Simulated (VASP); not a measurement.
# La3Zn (Pm-3m) in VASP: notebook

The runs below take La3Zn through single point, with PBEsol.

Everything below comes from runs of VASP 6.6.1. Logs are shortened: lines on timing, memory, paths and dates and some standing lists are left out, and cuts for length are marked.

**1. The cell of the first run**

The structure is cubic, space group Pm-3m (No. 221). Conventional cell: a = 4.964 Å, b = 4.964 Å, c = 4.964 Å, α = 90.00°, β = 90.00°, γ = 90.00°. La (site symmetry 4/mmm) has 8 La at 3.51 Å and 4 Zn at 3.51 Å within 4.6 Å. Within 4.6 Å of Zn (site symmetry m-3m) lie 12 La at 3.51 Å.

**2. Single point, PBEsol**

Input file INCAR:

```
ALGO = Normal
EDIFF = 1E-6
ENCUT = 500
GGA = PS
GGA_COMPAT = F
ISIF = 2
ISMEAR = -1
LASPH = T
LCHARG = F
LMAXMIX = 6
LREAL = F
LWAVE = F
NBANDS = 30
NELM = 200
PREC = Accurate
SIGMA = 0.1
```

Input file KPOINTS:

```
k-points
0
Gamma
  2 2 2
```

Input file POSCAR:

```
La3Zn
1.0
    4.9636630000      0.0000000000      0.0000000000
    0.0000000000      4.9636630000      0.0000000000
    0.0000000000      0.0000000000      4.9636630000
La Zn
3 1
Direct
    0.0000000000      0.5000000000      0.5000000000
    0.5000000000      0.0000000000      0.5000000000
    0.5000000000      0.5000000000      0.0000000000
    0.0000000000      0.0000000000      0.0000000000
```

Potentials or basis: VASP PAW PBE potentials, release 64 (La, Zn).

Command:

```console
cat potpaw_PBE.64/La/POTCAR potpaw_PBE.64/Zn/POTCAR > POTCAR
mpirun -np 1 vasp_std > vasp.out
```

OUTCAR:

```text
EDIFF = 1E-6
   ENCUT = 500
   GGA = PS
   ISIF = 2
   ISMEAR = -1
   LASPH = T
   LREAL = F
   NELM = 200
   PREC = Accurate

 ion  position               nearest neighbor table
   1  0.000  0.500  0.500-   2 3.51   3 3.51   3 3.51   2 3.51   2 3.51   3 3.51   3 3.51   2 3.51

   2  0.500  0.000  0.500-   1 3.51   3 3.51   3 3.51   1 3.51   3 3.51   3 3.51   1 3.51   1 3.51

   3  0.500  0.500  0.000-   1 3.51   2 3.51   1 3.51   2 3.51   2 3.51   2 3.51   1 3.51   1 3.51

   4  0.000  0.000  0.000-

  LATTYP: Found a simple cubic cell.
 ALAT       =     4.9636630000

  Lattice vectors:

 A1 = (   4.9636630000,   0.0000000000,   0.0000000000)
 A2 = (   0.0000000000,   4.9636630000,   0.0000000000)
 A3 = (   0.0000000000,   0.0000000000,   4.9636630000)

Analysis of symmetry for initial positions (statically):
=====================================================================
 Subroutine PRICEL returns:
 Original cell was already a primitive cell.

 Routine SETGRP: Setting up the symmetry group for a
 simple cubic supercell.

 Subroutine GETGRP returns: Found 48 space group operations
 (whereof 48 operations were pure point group operations)
 out of a pool of 48 trial point group operations.

The static configuration has the point symmetry O_h .

Analysis of symmetry for dynamics (positions and initial velocities):
=====================================================================
 Subroutine PRICEL returns:
 Original cell was already a primitive cell.

 Routine SETGRP: Setting up the symmetry group for a
 simple cubic supercell.

 Subroutine GETGRP returns: Found 48 space group operations
 (whereof 48 operations were pure point group operations)
 out of a pool of 48 trial point group operations.

The dynamic configuration has the point symmetry O_h .

 Subroutine INISYM returns: Found 48 space group operations
 (whereof 48 operations are pure point group operations),
 and found     1 'primitive' translations

----------------------------------------------------------------------------------------

                                     Primitive cell

  volume of cell :     122.2945

  direct lattice vectors                    reciprocal lattice vectors
     4.963663000  0.000000000  0.000000000     0.201464120  0.000000000  0.000000000
     0.000000000  4.963663000  0.000000000     0.000000000  0.201464120  0.000000000
     0.000000000  0.000000000  4.963663000     0.000000000  0.000000000  0.201464120

  length of vectors
     4.963663000  4.963663000  4.963663000     0.201464120  0.201464120  0.201464120

  position of ions in fractional coordinates (direct lattice)
     0.000000000  0.500000000  0.500000000
     0.500000000  0.000000000  0.500000000
     0.500000000  0.500000000  0.000000000
     0.000000000  0.000000000  0.000000000

  ion indices of the primitive-cell ions
   primitive index   ion index
                 1           1
                 2           2
                 3           3
                 4           4

----------------------------------------------------------------------------------------

 KPOINTS: k-points

Automatic generation of k-mesh.
 Grid dimensions read from file:
 generate k-points for:    2    2    2

 Generating k-lattice:

  Cartesian coordinates                     Fractional coordinates (reciprocal lattice)
     0.100732060  0.000000000  0.000000000     0.500000000  0.000000000  0.000000000
     0.000000000  0.100732060  0.000000000     0.000000000  0.500000000  0.000000000
     0.000000000  0.000000000  0.100732060     0.000000000  0.000000000  0.500000000

  Length of vectors
     0.100732060  0.100732060  0.100732060

  Shift w.r.t. Gamma in fractional coordinates (k-lattice)
     0.000000000  0.000000000  0.000000000

 Subroutine IBZKPT returns following result:
 ===========================================

 Found      4 irreducible k-points:

 Following reciprocal coordinates:
            Coordinates               Weight
  0.000000  0.000000  0.000000      1.000000
  0.500000  0.000000  0.000000      3.000000
  0.500000  0.500000  0.000000      3.000000
  0.500000  0.500000  0.500000      1.000000
   k-points           NKPTS =      4   k-points in BZ     NKDIM =      4   number of bands    NBANDS=     30
   number of dos      NEDOS =    301   number of ions     NIONS =      4
   total plane-waves  NPLWV =  46656
   dimension x,y,z NGX =    36 NGY =   36 NGZ =   36
   dimension x,y,z NGXF=    72 NGYF=   72 NGZF=   72
   ions per type =               3   1
   NGX,Y,Z   is equivalent  to a cutoff of  12.06, 12.06, 12.06 a.u.
   NGXF,Y,Z  is equivalent  to a cutoff of  24.11, 24.11, 24.11 a.u.
 SYSTEM =  unknown system
   PREC   = accura    normal or accurate (medium, high low for compatibility)
   ISTART =      0    job   : 0-new  1-cont  2-samecut
   ICHARG =      2    charge: 1-file 2-atom 10-const
   ISPIN  =      1    spin polarized calculation?
   LNONCOLLINEAR =      F non collinear calculations
   LSORBIT =      F    spin-orbit coupling
   LASPH  =      T    aspherical Exc in radial PAW
   ENCUT  =  500.0 eV  36.75 Ry    6.06 a.u.   9.05  9.05  9.05*2*pi/ulx,y,z
   NELM   =    200;   NELMIN=  2; NELMDL= -5     # of ELM steps
   EDIFF  = 0.1E-05   stopping-criterion for ELM
   LREAL  =      F    real-space projection
   EDIFFG = 0.1E-04   stopping-criterion for IOM
   NSW    =      0    number of steps for IOM
   IBRION =     -1    ionic relax: 0-MD 1-quasi-New 2-CG
   NFREE  =      0    steps in history (QN), initial steepest desc. (CG)
   ISIF   =      2    stress and relaxation
   ISYM   =      2    0-nonsym 1-usesym 2-fastsym
   POTIM  = 0.5000    time-step for ionic-motion
   TEBEG  =    0.0;   TEEND  =   0.0 temperature during run
   PSTRESS=    0.0 pullay stress
   NELECT =      45.0000    total number of electrons
   NUPDOWN=      -1.0000    fix difference up-down
   EMIN   =  10.00;   EMAX   =-10.00  energy-range for DOS
   EFERMI =   0.00;   METHOD = LEGACY
   ISMEAR =    -1;   SIGMA  =   0.10  broadening in eV -4-tet -1-fermi 0-gaus
   EFERMI_NEDOS =   21; number of points for ismear=-14 and -15
   IALGO  =     38    algorithm
   IMIX   =      4    mixing-type and parameters
     AMIX     =   0.40;   BMIX     =  1.00
     AMIX_MAG =   1.60;   BMIX_MAG =  1.00
  volume/ion in A,a.u.               =      30.57       206.32
  Fermi-wavevector in a.u.,A,eV,Ry     =   1.173123  2.216880 18.724562  1.376217
  Thomas-Fermi vector in A             =   2.309541
   LORBIT       =      0    0 simple, 1 ext, 2 COOP (PROOUT), +10 PAW based schemes
   GGA     = PS    functional components
   LHFCALC =     F    Hartree Fock is set to
   AEXX    =    0.0000 exact exchange contribution
   IVDW    =     0    specifies the selected vdW correction
   LEPSILON=     F    determine dielectric tensor
   LRPA    =     F    only Hartree local field effects (RPA)
 non-spin polarized calculation
  energy-cutoff  :      500.00
  volume of cell :      122.29
 maximum number of plane-waves:      3136
   NGX = 19   NGY = 19   NGZ = 19

 number of electron      44.9999965 magnetization

 Free energy of the ion-electron system (eV)
  ---------------------------------------------------
  ext. energy  EPLUGINS =         0.00000000
  ---------------------------------------------------
  free energy    TOTEN  =       -18.22014102 eV

  energy without entropy =      -18.04763296  energy(sigma->0) =      -18.13388699

 E-fermi :   7.2486     XC(G=0): -10.0702

 val. band max:        7.2428554770   @ k =   0.5000   0.5000   0.0000
 cond. band min:       7.4497511006   @ k =   0.5000   0.5000   0.0000
 fundamental gap:      0.2068956236
 Fermi energy:         7.2486072899

 k-point     1 :       0.0000    0.0000    0.0000
  band No.  band energies     occupation
      1     -25.5536      2.00000
      2     -25.1491      2.00000
      3     -25.1491      2.00000
      4      -9.8721      2.00000
      5      -9.8721      2.00000
      6      -9.8721      2.00000
      7      -8.8199      2.00000
      8      -8.8199      2.00000
      9      -8.8199      2.00000
     10      -8.3352      2.00000
     11      -8.3352      2.00000
     12      -8.3352      2.00000
     13       0.8049      2.00000
     14       0.8049      2.00000
     15       0.8126      2.00000
     16       0.8126      2.00000
     17       0.8126      2.00000
     18       2.3953      2.00000
     19       4.3587      2.00000
     20       6.3575      1.99973
     21       6.3575      1.99973
     22       6.3575      1.99973
     23       6.4680      1.99919
     24       6.4680      1.99919
     25       8.6207      0.00000
     26       8.6207      0.00000
     27       8.6207      0.00000
     28       8.7982      0.00000
     29       9.1851      0.00000
     30       9.1886      0.00000

 k-point     2 :       0.5000    0.0000    0.0000
  band No.  band energies     occupation
      1     -25.4217      2.00000
      2     -25.2868      2.00000
      3     -25.1473      2.00000
      4      -9.6062      2.00000
      5      -9.6062      2.00000
      6      -9.2147      2.00000
      7      -9.1955      2.00000
      8      -9.0057      2.00000
      9      -9.0057      2.00000
     10      -8.8823      2.00000
     11      -8.4890      2.00000
     12      -8.4890      2.00000
     13       0.8182      2.00000
     14       0.8408      2.00000
     15       0.8438      2.00000
     16       0.8535      2.00000
     17       0.8535      2.00000
     18       3.7288      2.00000
     19       5.1591      2.00000
     20       5.8833      2.00000
     21       6.6282      1.99596
     22       6.9933      1.85562
     23       6.9933      1.85562
     24       8.0479      0.00068
     25       8.3888      0.00002
     26       8.4258      0.00002
     27       8.5597      0.00000
     28       8.5597      0.00000
     29       8.8092      0.00000
     30       8.9709      0.00000

 k-point     3 :       0.5000    0.5000    0.0000
  band No.  band energies     occupation
      1     -25.2853      2.00000
      2     -25.2840      2.00000
      3     -25.2840      2.00000
      4      -9.8669      2.00000
      5      -9.7216      2.00000
      6      -9.1686      2.00000
      7      -9.0412      2.00000
      8      -9.0412      2.00000
      9      -9.0004      2.00000
     10      -9.0004      2.00000
     11      -8.4327      2.00000
     12      -8.2950      2.00000
     13       0.8267      2.00000
     14       0.8457      2.00000
     15       0.8525      2.00000
     16       0.8525      2.00000
     17       0.8668      2.00000
     18       3.9224      2.00000
     19       6.2775      1.99988
     20       6.4540      1.99929
     21       6.4540      1.99929
     22       7.2429      1.02875
     23       7.2429      1.02875
     24       7.4498      0.23601
     25       8.0314      0.00080
     26       8.3810      0.00002
     27       8.3810      0.00002
     28       8.7570      0.00000
     29       8.9490      0.00000
     30       9.0077      0.00000

 k-point     4 :       0.5000    0.5000    0.5000
  band No.  band energies     occupation
      1     -25.2813      2.00000
      2     -25.2813      2.00000
      3     -25.2813      2.00000
      4     -10.4819      2.00000
      5      -9.7037      2.00000
      6      -9.7037      2.00000
      7      -9.7037      2.00000
      8      -8.4277      2.00000
      9      -8.4277      2.00000
     10      -8.2913      2.00000
     11      -8.2913      2.00000
     12      -8.2913      2.00000
     13       0.8157      2.00000
     14       0.8157      2.00000
     15       0.8157      2.00000
     16       0.8562      2.00000
     17       0.8562      2.00000
     18       2.9327      2.00000
     19       6.1579      1.99996
     20       6.1579      1.99996
     21       6.1579      1.99996
     22       8.2487      0.00009
     23       8.2487      0.00009
     24       8.2487      0.00009
     25       8.5034      0.00001
     26       8.7268      0.00000
     27       8.7269      0.00000
     28       8.7592      0.00000
     29       8.8969      0.00000
     30       8.8972      0.00000

------------------------ aborting loop because EDIFF is reached ----------------------------------------

  FORCE on cell =-STRESS in cart. coord.  units (eV):
  Direction    XX          YY          ZZ          XY          YZ          ZX
  --------------------------------------------------------------------------------------
  -------------------------------------------------------------------------------------
  Total       -2.4262771     -2.4262771     -2.4262771      0.0000000     -0.0000000      0.0000000
  in kB      -31.7866025    -31.7866025    -31.7866025      0.0000000     -0.0000000      0.0000000
  external PRESSURE =     -31.7866025 kB  Pullay stress =       0.0000000 kB

 VOLUME and BASIS-vectors are now :
 -----------------------------------------------------------------------------
  energy-cutoff  :      500.00
  volume of cell :      122.29
      direct lattice vectors                 reciprocal lattice vectors
     4.963663000  0.000000000  0.000000000     0.201464120  0.000000000  0.000000000
     0.000000000  4.963663000  0.000000000     0.000000000  0.201464120  0.000000000
     0.000000000  0.000000000  4.963663000     0.000000000  0.000000000  0.201464120

 POSITION                                       TOTAL-FORCE (eV/Angst)
 -----------------------------------------------------------------------------------
      0.00000      2.48183      2.48183         0.000000      0.000000      0.000000
      2.48183      0.00000      2.48183         0.000000      0.000000      0.000000
      2.48183      2.48183      0.00000         0.000000      0.000000      0.000000
      0.00000      0.00000      0.00000         0.000000      0.000000      0.000000
 -----------------------------------------------------------------------------------
    total drift:                                0.000000      0.000000      0.000000

  FREE ENERGIE OF THE ION-ELECTRON SYSTEM (eV)
  ---------------------------------------------------
  free  energy   TOTEN  =       -18.2201410158 eV

  energy  without entropy=      -18.0476329606  energy(sigma->0) =      -18.13388699
```

Wall time 19 s (1 thread of Intel Xeon Platinum 8559C (Emerald Rapids), shared host); peak memory 0.2 GiB.

Results:

```
Free energy            : -18.2201 eV
Pressure               : -3.2 GPa
Band gap on the k mesh : zero (an odd number of electrons rules out a gap without spin polarisation)
```

Caveat: the k points lie up to 0.63 Å⁻¹ apart, too coarse for converged energies and pressures of a metal; the PAW data sets were made with another functional, which shifts forces and pressure a little; spin-orbit coupling is left out, which moves the levels of the heavy elements.

(Part 1 of 2 ends here.)
